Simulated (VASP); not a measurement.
# Ta2O5 (Pmm2) in VASP: notebook

The runs below take Ta2O5 through single point, with r2SCAN.

Everything below comes from runs of VASP 6.6.1. Logs are shortened: lines on timing, memory, paths and dates and some standing lists are left out, and cuts for length are marked.

## Step 1: The cell of the first run

The structure is orthorhombic, space group Pmm2 (No. 25). The conventional cell has a = 3.666 Å, b = 6.456 Å, c = 3.857 Å, α = 90.00°, β = 90.00°, γ = 90.00°. Ta (site symmetry mm2) has 6 O at 1.87 to 2.17 Å within 2.5 Å. Ta (site symmetry mm2) has 6 O at 1.83 to 2.07 Å within 2.4 Å. Within 2.5 Å of O (site symmetry mm2) lie 2 Ta at 1.87 to 1.99 Å. Within 3.0 Å of O (site symmetry m) lie 3 Ta at 2.07 to 2.17 Å and 9 O at 2.32 to 2.90 Å. Within 2.5 Å of O (site symmetry mm2) lie 2 Ta at 1.87 to 1.99 Å. O (site symmetry mm2) has 2 Ta at 1.83 Å within 2.4 Å.

## Step 2: Single point, r2SCAN (all Ta atoms moved +0.062 Å, as atom 1 along Cartesian [0 1 0])

The input, POSCAR:

```
Ta2O5
1.0
    3.6656528721      0.0000000000      0.0000000000
    0.0000000000      3.8573466781      0.0000000000
    0.0000000000      0.0000000000      6.4561877307
Ta O
2 5
Direct
    0.5000000000      0.0162028475      0.5000000000
    0.0000000000      0.0162028475      0.0000000000
    0.5000000000      0.5000000000      0.5000000000
    0.0000000000      0.0000000000      0.6796671575
    0.0000000000      0.5000000000      0.0000000000
    0.5000000000      0.0000000000      0.0000000000
    0.0000000000      0.0000000000      0.3203328425
```

The input, INCAR.step1:

```
SYSTEM = Ta2O5
  ALGO = Normal
  EDIFF = 1E-4
  ENCUT = 520
  GGA = PE
  ISMEAR = 0
  LASPH = .True.
  LCHARG = .False.
  LREAL = .False.
  LWAVE = .True.
  NBANDS = 35
  NELM = 100
  PREC = Accurate
  SIGMA = 0.05
```

The input, INCAR.step2:

```
SYSTEM = Ta2O5
  ALGO = Normal
  EDIFF = 1E-6
  ENCUT = 520
  ISIF = 2
  ISMEAR = 0
  ISTART = 1
  LASPH = .True.
  LCHARG = .False.
  LMIXTAU = .True.
  LREAL = .False.
  LWAVE = .False.
  METAGGA = R2SCAN
  NBANDS = 35
  NELM = 100
  PREC = Accurate
  SIGMA = 0.05
```

The input, KPOINTS:

```
k-points
0
Gamma
  8 8 4
  0 0 0
```

Potentials or basis: VASP PAW PBE potentials, release 64 (Ta_pv, O).

Run with:

```sh
cat potpaw_PBE.64/Ta_pv/POTCAR potpaw_PBE.64/O/POTCAR > POTCAR
cp INCAR.step1 INCAR
mpirun -np 1 vasp_std > vasp.out
cp INCAR.step2 INCAR
mpirun -np 1 vasp_std > vasp.out
```

OUTCAR:

```text
SYSTEM = Ta2O5
   EDIFF = 1E-6
   ENCUT = 520
   ISIF = 2
   ISMEAR = 0
   ISTART = 1
   LASPH = .True.
   LREAL = .False.
   METAGGA = R2SCAN
   NELM = 100
   PREC = Accurate

 ion  position               nearest neighbor table
   1  0.500  0.016  0.500-   3 1.87   3 1.99   7 2.17   4 2.17   4 2.17   7 2.17
   2  0.000  0.016  0.000-   6 1.83   6 1.83   5 1.87   5 1.99   4 2.07   7 2.07
   3  0.500  0.500  0.500-   1 1.87   1 1.99
   4  0.000  0.000  0.680-   2 2.07   1 2.17   1 2.17
   5  0.000  0.500  0.000-   2 1.87   2 1.99
   6  0.500  0.000  0.000-   2 1.83   2 1.83
   7  0.000  0.000  0.320-   2 2.07   1 2.17   1 2.17

  LATTYP: Found a simple orthorhombic cell.
 ALAT       =     3.6656528721
 B/A-ratio  =     1.0522945878
 C/A-ratio  =     1.7612654433

  Lattice vectors:

 A1 = (   3.6656528721,   0.0000000000,   0.0000000000)
 A2 = (   0.0000000000,   3.8573466781,   0.0000000000)
 A3 = (   0.0000000000,   0.0000000000,   6.4561877307)

Analysis of symmetry for initial positions (statically):
=====================================================================
 Subroutine PRICEL returns:
 Original cell was already a primitive cell.

 Routine SETGRP: Setting up the symmetry group for a
 simple orthorhombic supercell.

 Subroutine GETGRP returns: Found  4 space group operations
 (whereof  4 operations were pure point group operations)
 out of a pool of  8 trial point group operations.

The static configuration has the point symmetry C_2v.

Analysis of symmetry for dynamics (positions and initial velocities):
=====================================================================
 Subroutine PRICEL returns:
 Original cell was already a primitive cell.

 Routine SETGRP: Setting up the symmetry group for a
 simple orthorhombic supercell.

 Subroutine GETGRP returns: Found  4 space group operations
 (whereof  4 operations were pure point group operations)
 out of a pool of  8 trial point group operations.

The dynamic configuration has the point symmetry C_2v.

 Subroutine INISYM returns: Found  4 space group operations
 (whereof  4 operations are pure point group operations),
 and found     1 'primitive' translations

----------------------------------------------------------------------------------------

                                     Primitive cell

  volume of cell :      91.2885

  direct lattice vectors                    reciprocal lattice vectors
     3.665652872  0.000000000  0.000000000     0.272802700  0.000000000  0.000000000
     0.000000000  3.857346678  0.000000000     0.000000000  0.259245560  0.000000000
     0.000000000  0.000000000  6.456187731     0.000000000  0.000000000  0.154890168

  length of vectors
     3.665652872  3.857346678  6.456187731     0.272802700  0.259245560  0.154890168

  position of ions in fractional coordinates (direct lattice)
     0.500000000  0.016202847  0.500000000
     0.000000000  0.016202847  0.000000000
     0.500000000  0.500000000  0.500000000
     0.000000000  0.000000000  0.679667157
     0.000000000  0.500000000  0.000000000
     0.500000000  0.000000000  0.000000000
     0.000000000  0.000000000  0.320332843

  ion indices of the primitive-cell ions
   primitive index   ion index
                 1           1
                 2           2
                 3           3
                 4           4
                 5           5
                 6           6
                 7           7

----------------------------------------------------------------------------------------

 KPOINTS: k-points

Automatic generation of k-mesh.
 Grid dimensions read from file:
 generate k-points for:    8    8    4

 Generating k-lattice:

  Cartesian coordinates                     Fractional coordinates (reciprocal lattice)
     0.034100337  0.000000000  0.000000000     0.125000000  0.000000000  0.000000000
     0.000000000  0.032405695  0.000000000     0.000000000  0.125000000  0.000000000
     0.000000000  0.000000000  0.038722542     0.000000000  0.000000000  0.250000000

  Length of vectors
     0.034100337  0.032405695  0.038722542

  Shift w.r.t. Gamma in fractional coordinates (k-lattice)
     0.000000000  0.000000000  0.000000000

 Subroutine IBZKPT returns following result:
 ===========================================

 Found     75 irreducible k-points:

 Following reciprocal coordinates:
            Coordinates               Weight
  0.000000  0.000000  0.000000      1.000000
  0.125000  0.000000  0.000000      2.000000
  0.250000  0.000000  0.000000      2.000000
  0.375000  0.000000  0.000000      2.000000
  0.500000  0.000000  0.000000      1.000000
  0.000000  0.125000  0.000000      2.000000
[... 16 lines left out ...]
  0.250000  0.500000  0.000000      2.000000
  0.375000  0.500000  0.000000      2.000000
 [... further k-points ...]
   k-points           NKPTS =     75   k-points in BZ     NKDIM =     75   number of bands    NBANDS=     35
   number of dos      NEDOS =    301   number of ions     NIONS =      7
   total plane-waves  NPLWV =  40320
   dimension x,y,z NGX =    28 NGY =   30 NGZ =   48
   dimension x,y,z NGXF=    56 NGYF=   60 NGZF=   96
   ions per type =               2   5
   NGX,Y,Z   is equivalent  to a cutoff of  12.70, 12.93, 12.36 a.u.
   NGXF,Y,Z  is equivalent  to a cutoff of  25.40, 25.86, 24.72 a.u.
 SYSTEM =  Ta2O5
   PREC   = accura    normal or accurate (medium, high low for compatibility)
   ISTART =      1    job   : 0-new  1-cont  2-samecut
   ICHARG =      0    charge: 1-file 2-atom 10-const
   ISPIN  =      1    spin polarized calculation?
   LNONCOLLINEAR =      F non collinear calculations
   LSORBIT =      F    spin-orbit coupling
   LASPH  =      T    aspherical Exc in radial PAW
   ENCUT  =  520.0 eV  38.22 Ry    6.18 a.u.   6.82  7.17 12.00*2*pi/ulx,y,z
   NELM   =    100;   NELMIN=  2; NELMDL=  0     # of ELM steps
   EDIFF  = 0.1E-05   stopping-criterion for ELM
   LREAL  =      F    real-space projection
   EDIFFG = 0.1E-04   stopping-criterion for IOM
   NSW    =      0    number of steps for IOM
   IBRION =     -1    ionic relax: 0-MD 1-quasi-New 2-CG
   NFREE  =      0    steps in history (QN), initial steepest desc. (CG)
   ISIF   =      2    stress and relaxation
   ISYM   =      2    0-nonsym 1-usesym 2-fastsym
   POTIM  = 0.5000    time-step for ionic-motion
   TEBEG  =    0.0;   TEEND  =   0.0 temperature during run
   PSTRESS=    0.0 pullay stress
   NELECT =      52.0000    total number of electrons
   NUPDOWN=      -1.0000    fix difference up-down
   EMIN   =  10.00;   EMAX   =-10.00  energy-range for DOS
   EFERMI =   0.00;   METHOD = LEGACY
   ISMEAR =     0;   SIGMA  =   0.05  broadening in eV -4-tet -1-fermi 0-gaus
   EFERMI_NEDOS =   21; number of points for ismear=-14 and -15
   IALGO  =     38    algorithm
   IMIX   =      4    mixing-type and parameters
     AMIX     =   0.40;   BMIX     =  1.00
     AMIX_MAG =   1.60;   BMIX_MAG =  1.00
  volume/ion in A,a.u.               =      13.04        88.01
  Fermi-wavevector in a.u.,A,eV,Ry     =   1.357075  2.564500 25.057209  1.841653
  Thomas-Fermi vector in A             =   2.484024
   LORBIT       =      0    0 simple, 1 ext, 2 COOP (PROOUT), +10 PAW based schemes
   METAGGA = R2SCAN    functional components
   LHFCALC =     F    Hartree Fock is set to
   AEXX    =    0.0000 exact exchange contribution
   IVDW    =     0    specifies the selected vdW correction
   LEPSILON=     F    determine dielectric tensor
   LRPA    =     F    only Hartree local field effects (RPA)
 non-spin polarized calculation
 Gauss-broadening in eV      SIGMA  =   0.05
  energy-cutoff  :      520.00
  volume of cell :       91.29
 maximum number of plane-waves:      2494
 NGX is ok and might be reduce to    28
   NGX = 13   NGY = 15   NGZ = 25

 number of electron      52.0000009 magnetization

 Free energy of the ion-electron system (eV)
  ---------------------------------------------------
  ext. energy  EPLUGINS =         0.00000000
  ---------------------------------------------------
  free energy    TOTEN  =      -146.26369709 eV

  energy without entropy =     -146.26369709  energy(sigma->0) =     -146.26369709

 E-fermi :   2.3386     XC(G=0): -11.1123

 val. band max:        2.0418351442   @ k =   0.5000   0.5000   0.5000
 cond. band min:       2.7733583778   @ k =   0.5000   0.0000   0.0000
 fundamental gap:      0.7315232336
 Fermi energy:         2.3386405453

 k-point     1 :       0.0000    0.0000    0.0000
  band No.  band energies     occupation
      1     -35.9159      2.00000
      2     -35.6389      2.00000
      3     -35.4792      2.00000
      4     -33.5454      2.00000
      5     -33.4150      2.00000
      6     -33.2107      2.00000
[... 27 lines left out ...]
     34       8.5747      0.00000
     35       8.8782      0.00000

 k-point     2 :       0.1250    0.0000    0.0000
  band No.  band energies     occupation
      1     -35.9128      2.00000
      2     -35.6382      2.00000
      3     -35.4963      2.00000
      4     -33.5893      2.00000
      5     -33.4135      2.00000
      6     -33.2090      2.00000
[... 27 lines left out ...]
     34       8.3547      0.00000
     35       8.6616      0.00000

 k-point     3 :       0.2500    0.0000    0.0000
  band No.  band energies     occupation
      1     -35.9054      2.00000
      2     -35.6364      2.00000
      3     -35.5372      2.00000
      4     -33.6927      2.00000
      5     -33.4100      2.00000
      6     -33.2049      2.00000
[... 27 lines left out ...]
     34       7.7288      0.00000
     35       9.0152      0.00000
[... 723 lines left out ...]
 k-point    23 :       0.2500    0.5000    0.0000
  band No.  band energies     occupation
      1     -35.9005      2.00000
      2     -35.7696      2.00000
      3     -35.5322      2.00000
      4     -33.6872      2.00000
      5     -33.4044      2.00000
      6     -33.3512      2.00000
[... 27 lines left out ...]
     34       9.0637      0.00000
     35      10.5406      0.00000

 k-point    24 :       0.3750    0.5000    0.0000
  band No.  band energies     occupation
      1     -35.8931      2.00000
      2     -35.7676      2.00000
      3     -35.5725      2.00000
      4     -33.7870      2.00000
      5     -33.4009      2.00000
      6     -33.3468      2.00000
[... 27 lines left out ...]
     34      10.0075      0.00000
     35      10.5715      0.00000

 [... further k-points ...]
[... 5 lines left out ...]
  --------------------------------------------------------------------------------------
  -------------------------------------------------------------------------------------
  Total        0.6946970      2.2302969      0.3059056      0.0000000      0.0000000      0.0000000
  in kB       12.1924179     39.1432702      5.3688567      0.0000000      0.0000000      0.0000000
  external PRESSURE =      18.9015149 kB  Pullay stress =       0.0000000 kB

 VOLUME and BASIS-vectors are now :
 -----------------------------------------------------------------------------
  energy-cutoff  :      520.00
  volume of cell :       91.29
      direct lattice vectors                 reciprocal lattice vectors
     3.665652872  0.000000000  0.000000000     0.272802700  0.000000000  0.000000000
     0.000000000  3.857346678  0.000000000     0.000000000  0.259245560  0.000000000
     0.000000000  0.000000000  6.456187731     0.000000000  0.000000000  0.154890168

 POSITION                                       TOTAL-FORCE (eV/Angst)
 -----------------------------------------------------------------------------------
      1.83283      0.06250      3.22809         0.000000     -0.246074      0.000000
      0.00000      0.06250      0.00000         0.000000      0.075536      0.000000
      1.83283      1.92867      3.22809         0.000000      0.080112      0.000000
      0.00000      0.00000      4.38806         0.000000      0.052086     -0.011852
      0.00000      1.92867      0.00000         0.000000      0.442594      0.000000
      1.83283      0.00000      0.00000         0.000000     -0.456340      0.000000
      0.00000      0.00000      2.06813         0.000000      0.052086      0.011852
 -----------------------------------------------------------------------------------
    total drift:                                0.000000      0.003164     -0.000000

  FREE ENERGIE OF THE ION-ELECTRON SYSTEM (eV)
  ---------------------------------------------------
  free  energy   TOTEN  =      -146.2636970949 eV

  energy  without entropy=     -146.2636970949  energy(sigma->0) =     -146.26369709
```

Wall time 19 min (1 thread of Intel Xeon 8259CL, shared host); peak memory 0.33 GiB.

What came out:

* Free energy: -146.2637 eV
* Pressure: 1.9 GPa
* Largest force: 0.456 eV/Å
* Band gap on the k mesh: 0.73 eV (least direct gap 0.94 eV)

Forces in eV/Å, atoms in the order of the input:
```
Ta   0.000 -0.246  0.000
Ta   0.000  0.076  0.000
O    0.000  0.080  0.000
O    0.000  0.052 -0.012
O    0.000  0.443  0.000
O    0.000 -0.456  0.000
O    0.000  0.052  0.012
```

Stress tensor (GPa, compression positive):
```
1.22 0.00 0.00
0.00 3.91 0.00
0.00 0.00 0.54
```

Levels at points of the mesh, in eV from the valence-band top:
```
           k point  band 24  band 25  band 26  band 27  band 28  band 29
(0.00, 0.00, 0.00)    -1.12    -0.94    -0.88     0.83     1.37     1.63
(0.50, 0.00, 0.00)    -1.71    -1.33    -1.33     0.73     0.86     2.76
(0.00, 0.50, 0.00)    -1.66    -1.48    -0.91     1.09     2.64     4.33
(0.50, 0.50, 0.00)    -1.68    -1.06     0.00     0.94     3.75     3.93
(0.00, 0.00, 0.50)    -1.45    -0.95    -0.88     1.36     1.47     1.85
(0.50, 0.00, 0.50)    -1.65    -1.39    -1.18     0.78     1.19     2.02
(0.00, 0.50, 0.50)    -1.71    -1.71    -1.58     1.69     3.29     4.34
(0.50, 0.50, 0.50)    -2.43    -0.99     0.00     1.28     3.53     3.96
```

Caveat: the cell differs from its parent crystal (all Ta atoms moved +0.062 Å, as atom 1 along Cartesian [0 1 0]); the PAW data sets were made with another functional, which shifts forces and pressure a little; spin-orbit coupling is left out, which moves the levels of the heavy elements.

[end of part 1 of 2]
